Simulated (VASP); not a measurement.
# Band-edge properties of SmS

Wanted: where the band edges of SmS lie, how heavy the carriers are and how strain moves the gap. The start is a cell from a database of measured crystal structures.

Calculated with VASP 6.6.1; LDA, spin-polarised from a ferromagnetic start (one magnetic atom a cell); plane waves and PAW (Sm, S).

Report form: the programs' logs are mostly left out.

The database entry behind the starting cell differs from later determinations by our own check (inexact against later determinations), so it need not match the best structure at ambient conditions.

### Step 1. The starting structure

It takes space group Fm-3m (No. 225, cubic). The conventional cell has a = 5.880 Å, b = 5.880 Å, c = 5.880 Å, α = 90.00°, β = 90.00°, γ = 90.00°. Sm has 6 S at 2.94 Å nearest. Nearest to S lie 6 Sm at 2.94 Å. Farther neighbours and most contacts between anions are not listed.

As a file:

```cif
data_structure
_symmetry_space_group_name_H-M 'P 1'
_symmetry_Int_Tables_number 1
_cell_length_a 4.1578
_cell_length_b 4.1578
_cell_length_c 4.1578
_cell_angle_alpha 60.000
_cell_angle_beta 60.000
_cell_angle_gamma 60.000
_cell_volume 50.82
loop_
_atom_site_label
_atom_site_type_symbol
_atom_site_fract_x
_atom_site_fract_y
_atom_site_fract_z
_atom_site_occupancy
Sm1 Sm 0.50000 0.50000 0.50000 1
S2 S 0.00000 0.00000 0.00000 1
```

### Step 2. Relaxation of the atoms

The cell is kept as given; the atoms are relaxed first, so that no residual force shifts the band edges.

INCAR reads:

```
SYSTEM = SmS
PREC = Accurate
ENCUT = 450
EDIFF = 1E-06
NELM = 150
ISMEAR = 0
SIGMA = 0.02
LREAL = .FALSE.
ALGO = Normal
GGA = CA
NBANDS = 18
ISPIN = 2
MAGMOM = 5 0
LMAXMIX = 6
AMIX = 0.2
BMIX = 1E-04
AMIX_MAG = 0.8
BMIX_MAG = 1E-04
LORBIT = 11
LWAVE = .FALSE.
LCHARG = .FALSE.
KPAR = 4
IBRION = 2
NSW = 40
ISIF = 2
EDIFFG = -0.005
```

POSCAR reads:

```
SmS
1.0
    0.0000000000      2.9400000000      2.9400000000
    2.9400000000      0.0000000000      2.9400000000
    2.9400000000      2.9400000000      0.0000000000
Sm S
1 1
Direct
    0.5000000000      0.5000000000      0.5000000000
    0.0000000000      0.0000000000      0.0000000000
```

KPOINTS reads:

```
Automatic mesh
0
Gamma
8 8 8
0 0 0
```

Potentials, in the order of the species: Sm and S (PBE family, release 64).

The run is started by

```console
$ mpirun -np 4 vasp_std
```

Elapsed: 11 s, on 4 MPI ranks of Intel Xeon 6975P-C (Granite Rapids), shared host; peak memory 0.75 GiB.

The cell holds one magnetic atom, so no antiferromagnetic order fits into it. The k-mesh is coarse for a metal. Without U or exact exchange the f electrons of Sm come out too delocalised, which can shrink the cell and pin f bands at the Fermi level. The PAW data sets were made with PBE, a small mismatch for LDA. The run keeps the 48 symmetry operations of its start, so it cannot find a distortion of lower symmetry.

The forces vanish from the start, and no atom moves.

Numbers from this step:

```yaml
scf_cycles: 20
electrons: 22
bands: 18
irreducible_k_points: 29
symmetry_operations: 48
free_energy_toten: -18.61 eV
energy_at_zero_smearing: -18.61 eV
fermi_energy: 4.254 eV
pressure: -7.653 GPa
moment_of_the_cell_from_the_last_line_of_the_log: 5.871 μB
metallic: yes
```

Spin moment in the PAW sphere by atom:

```
atom  spin moment in the PAW sphere (μB)
 Sm1                                5.53
  S2                               -0.07
```

### Step 3. Bands on a dense mesh

A dense even mesh and a path are solved together, since either alone can miss a band edge.

Changes to INCAR since step 2:

```diff
@@ -10,3 +10,3 @@
 GGA = CA
-NBANDS = 18
+NBANDS = 24
 ISPIN = 2
@@ -22,5 +22,2 @@
 KPAR = 4
-IBRION = 2
-NSW = 40
 ISIF = 2
-EDIFFG = -0.005
```

POSCAR is that of step 2.

KPOINTS reads:

```
Automatic mesh
0
Gamma
12 12 12
0 0 0
```

KPOINTS_OPT reads:

```
Line mode
24
Line-mode
Reciprocal
  0.00000000   0.00000000   0.00000000 GAMMA
  0.50000000   0.00000000   0.50000000 X

  0.50000000   0.00000000   0.50000000 X
  0.50000000   0.25000000   0.75000000 W

  0.50000000   0.25000000   0.75000000 W
  0.37500000   0.37500000   0.75000000 K

  0.37500000   0.37500000   0.75000000 K
  0.00000000   0.00000000   0.00000000 GAMMA

  0.00000000   0.00000000   0.00000000 GAMMA
  0.50000000   0.50000000   0.50000000 L

  0.50000000   0.50000000   0.50000000 L
  0.62500000   0.25000000   0.62500000 U

  0.62500000   0.25000000   0.62500000 U
  0.50000000   0.25000000   0.75000000 W

  0.50000000   0.25000000   0.75000000 W
  0.50000000   0.50000000   0.50000000 L

  0.50000000   0.50000000   0.50000000 L
  0.37500000   0.37500000   0.75000000 K

  0.62500000   0.25000000   0.62500000 U
  0.50000000   0.00000000   0.50000000 X
```

The run is started by

```console
$ mpirun -np 4 vasp_std
```

Run time: 71 s. Hardware: 4 MPI ranks; peak memory 1.4 GiB; 4.6 min of CPU time.

This step gave:

```
bands                                             : 24
irreducible k-points                              : 72
Fermi energy                                      : 4.266 eV
pressure                                          : -7.609 GPa
moment of the cell, from the last line of the log : 5.886 μB
```

Spin up. The electronic bands at the labelled points (eV, zero at the Fermi level; # counts the bands kept):

```
          point     #6     #7     #8     #9   #10   #11   #12   #13
              Γ   0.01   0.01   0.32   0.32  0.32  0.97  0.97  0.97
0.52 of the way  -0.10  -0.10  -0.07   0.10  0.16  0.16  2.40  2.48
              X  -0.11  -0.10  -0.10  -0.09  0.18  0.18  3.09  3.61
0.48 of the way  -0.12  -0.10  -0.10  -0.09  0.08  0.47  3.44  3.90
              W  -0.11  -0.11  -0.10  -0.09  0.02  1.96  1.96  3.81
0.48 of the way  -0.12  -0.11  -0.10  -0.09  0.03  1.20  2.90  4.02
              K  -0.12  -0.10  -0.10  -0.09  0.04  0.86  3.75  4.14
0.52 of the way  -0.10  -0.07  -0.03  -0.03  0.01  1.75  1.94  2.41
              Γ   0.01   0.01   0.32   0.32  0.32  0.97  0.97  0.97
0.52 of the way  -0.12  -0.04  -0.03  -0.03  0.01  1.60  2.15  2.15
              L  -0.17  -0.10  -0.10  -0.07  0.01  3.26  3.32  3.69
0.52 of the way  -0.15  -0.10  -0.10  -0.08  0.01  2.05  3.13  3.73
              U  -0.12  -0.10  -0.10  -0.09  0.04  0.86  3.75  4.14
0.48 of the way  -0.12  -0.10  -0.10  -0.09  0.03  1.15  2.99  4.06
              W  -0.11  -0.11  -0.10  -0.09  0.02  1.96  1.96  3.81
0.52 of the way  -0.15  -0.10  -0.09  -0.08  0.01  2.28  2.55  4.07
              L  -0.17  -0.10  -0.10  -0.07  0.01  3.26  3.32  3.69
0.52 of the way  -0.15  -0.10  -0.10  -0.08  0.01  2.05  3.13  3.73
              K  -0.12  -0.10  -0.10  -0.09  0.04  0.86  3.75  4.14
      jump to U  -0.12  -0.10  -0.10  -0.09  0.04  0.86  3.75  4.14
0.52 of the way  -0.12  -0.10  -0.10  -0.09  0.13  0.27  3.51  4.07
              X  -0.11  -0.10  -0.10  -0.09  0.18  0.18  3.09  3.61
```

Of the projections kept (Sm, S), the largest for each band there; the rest of the weight can lie on other orbitals:

```
point       #6       #7       #8       #9      #10      #11      #12      #13
    Γ  Sm 1.00  Sm 1.00  Sm 0.92  Sm 0.92  Sm 0.92  Sm 1.00  Sm 1.00  Sm 1.00
    X  Sm 1.00  Sm 1.00  Sm 1.00  Sm 1.00  Sm 0.96  Sm 0.96  Sm 1.00  Sm 0.75
    W  Sm 1.00  Sm 1.00  Sm 1.00  Sm 1.00  Sm 0.99  Sm 0.79  Sm 0.79  Sm 1.00
    K  Sm 1.00  Sm 1.00  Sm 1.00  Sm 1.00  Sm 0.99  Sm 0.89  Sm 0.79  Sm 1.00
    Γ  Sm 1.00  Sm 1.00  Sm 0.92  Sm 0.92  Sm 0.92  Sm 1.00  Sm 1.00  Sm 1.00
    L  Sm 1.00  Sm 1.00  Sm 1.00  Sm 1.00  Sm 1.00  Sm 0.77  Sm 0.72  Sm 0.95
```

Spin down. The electronic bands at the labelled points (eV, zero at the Fermi level; # counts the bands kept):

```
          point     #1     #2     #3     #4    #5    #6    #7
              Γ  -2.51  -2.51  -2.51   1.56  1.56  1.56  1.57
0.52 of the way  -4.26  -2.80  -2.80   0.22  2.68  2.98  3.14
              X  -3.57  -2.82  -2.82  -0.50  3.34  3.36  3.44
0.48 of the way  -3.55  -3.40  -3.08   0.22  3.17  3.36  3.43
              W  -3.96  -3.42  -3.42   1.92  1.92  3.39  3.39
0.48 of the way  -3.93  -3.50  -3.34   1.19  2.68  3.35  3.39
              K  -3.91  -3.53  -3.31   0.85  3.11  3.24  3.37
0.52 of the way  -4.34  -3.51  -3.01   1.64  2.29  2.76  3.05
              Γ  -2.51  -2.51  -2.51   1.56  1.56  1.56  1.57
0.52 of the way  -4.17  -3.29  -3.29   1.64  2.47  2.47  3.37
              L  -5.19  -3.79  -3.79   2.52  3.17  3.17  3.49
0.52 of the way  -4.71  -3.63  -3.62   2.05  2.87  3.16  3.37
              U  -3.91  -3.53  -3.31   0.85  3.11  3.24  3.37
0.48 of the way  -3.93  -3.51  -3.34   1.14  2.74  3.34  3.38
              W  -3.96  -3.42  -3.42   1.92  1.92  3.39  3.39
0.52 of the way  -4.66  -3.61  -3.61   2.21  2.55  3.24  3.37
              L  -5.19  -3.79  -3.79   2.52  3.17  3.17  3.49
0.52 of the way  -4.71  -3.63  -3.62   2.05  2.87  3.16  3.37
              K  -3.91  -3.53  -3.31   0.85  3.11  3.24  3.37
      jump to U  -3.91  -3.53  -3.31   0.85  3.11  3.24  3.37
0.52 of the way  -3.57  -3.17  -2.96  -0.12  3.31  3.32  3.42
              X  -3.57  -2.82  -2.82  -0.50  3.34  3.36  3.44
```

Of the projections kept (Sm, S), the largest for each band there; the rest of the weight can lie on other orbitals:

```
point      #1      #2      #3       #4       #5       #6       #7
    Γ  S 0.91  S 0.91  S 0.91  Sm 1.00  Sm 1.00  Sm 1.00   S 0.67
    X  S 0.81  S 0.88  S 0.88  Sm 1.00  Sm 1.00  Sm 0.99  Sm 1.00
    W  S 0.85  S 0.82  S 0.82  Sm 0.84  Sm 0.84  Sm 1.00  Sm 1.00
    K  S 0.83  S 0.81  S 0.85  Sm 0.85  Sm 0.96  Sm 1.00  Sm 0.99
    Γ  S 0.91  S 0.91  S 0.91  Sm 1.00  Sm 1.00  Sm 1.00   S 0.67
    L  S 0.83  S 0.82  S 0.82  Sm 0.98  Sm 1.00  Sm 1.00  Sm 1.00
```

At -7.6 GPa the cell is away from the equilibrium volume of this level: left free, it would shrink.

### Step 4. Results

| Property | Result |
| --- | --- |
| gap, LDA | none |

**Reading.** At this level the bands overlap or touch. Masses were not obtained, since there is no gap at this level. The strain response was not obtained, since there is no gap at this level. The cell holds one magnetic atom, so only parallel moments fit; if the real crystal orders antiparallel, its gap and edges can't show here.

[Lines on the potential files, build, host, timing and source positions are cut from VASP's logs without a mark.]

[Logs are printed without paths, hosts, clocks, repeated set-up lines and the standing remarks that a program may print on its own settings, such as how far it seeks lower states.]

[Hosts, paths, dates, database ids (printed as entryN), source tags and the programs' standing remarks are cut or masked in the printed files.]

[In band tables of VASP the shares of atoms and orbitals are scaled to a sum of 1 inside the atoms' spheres.]
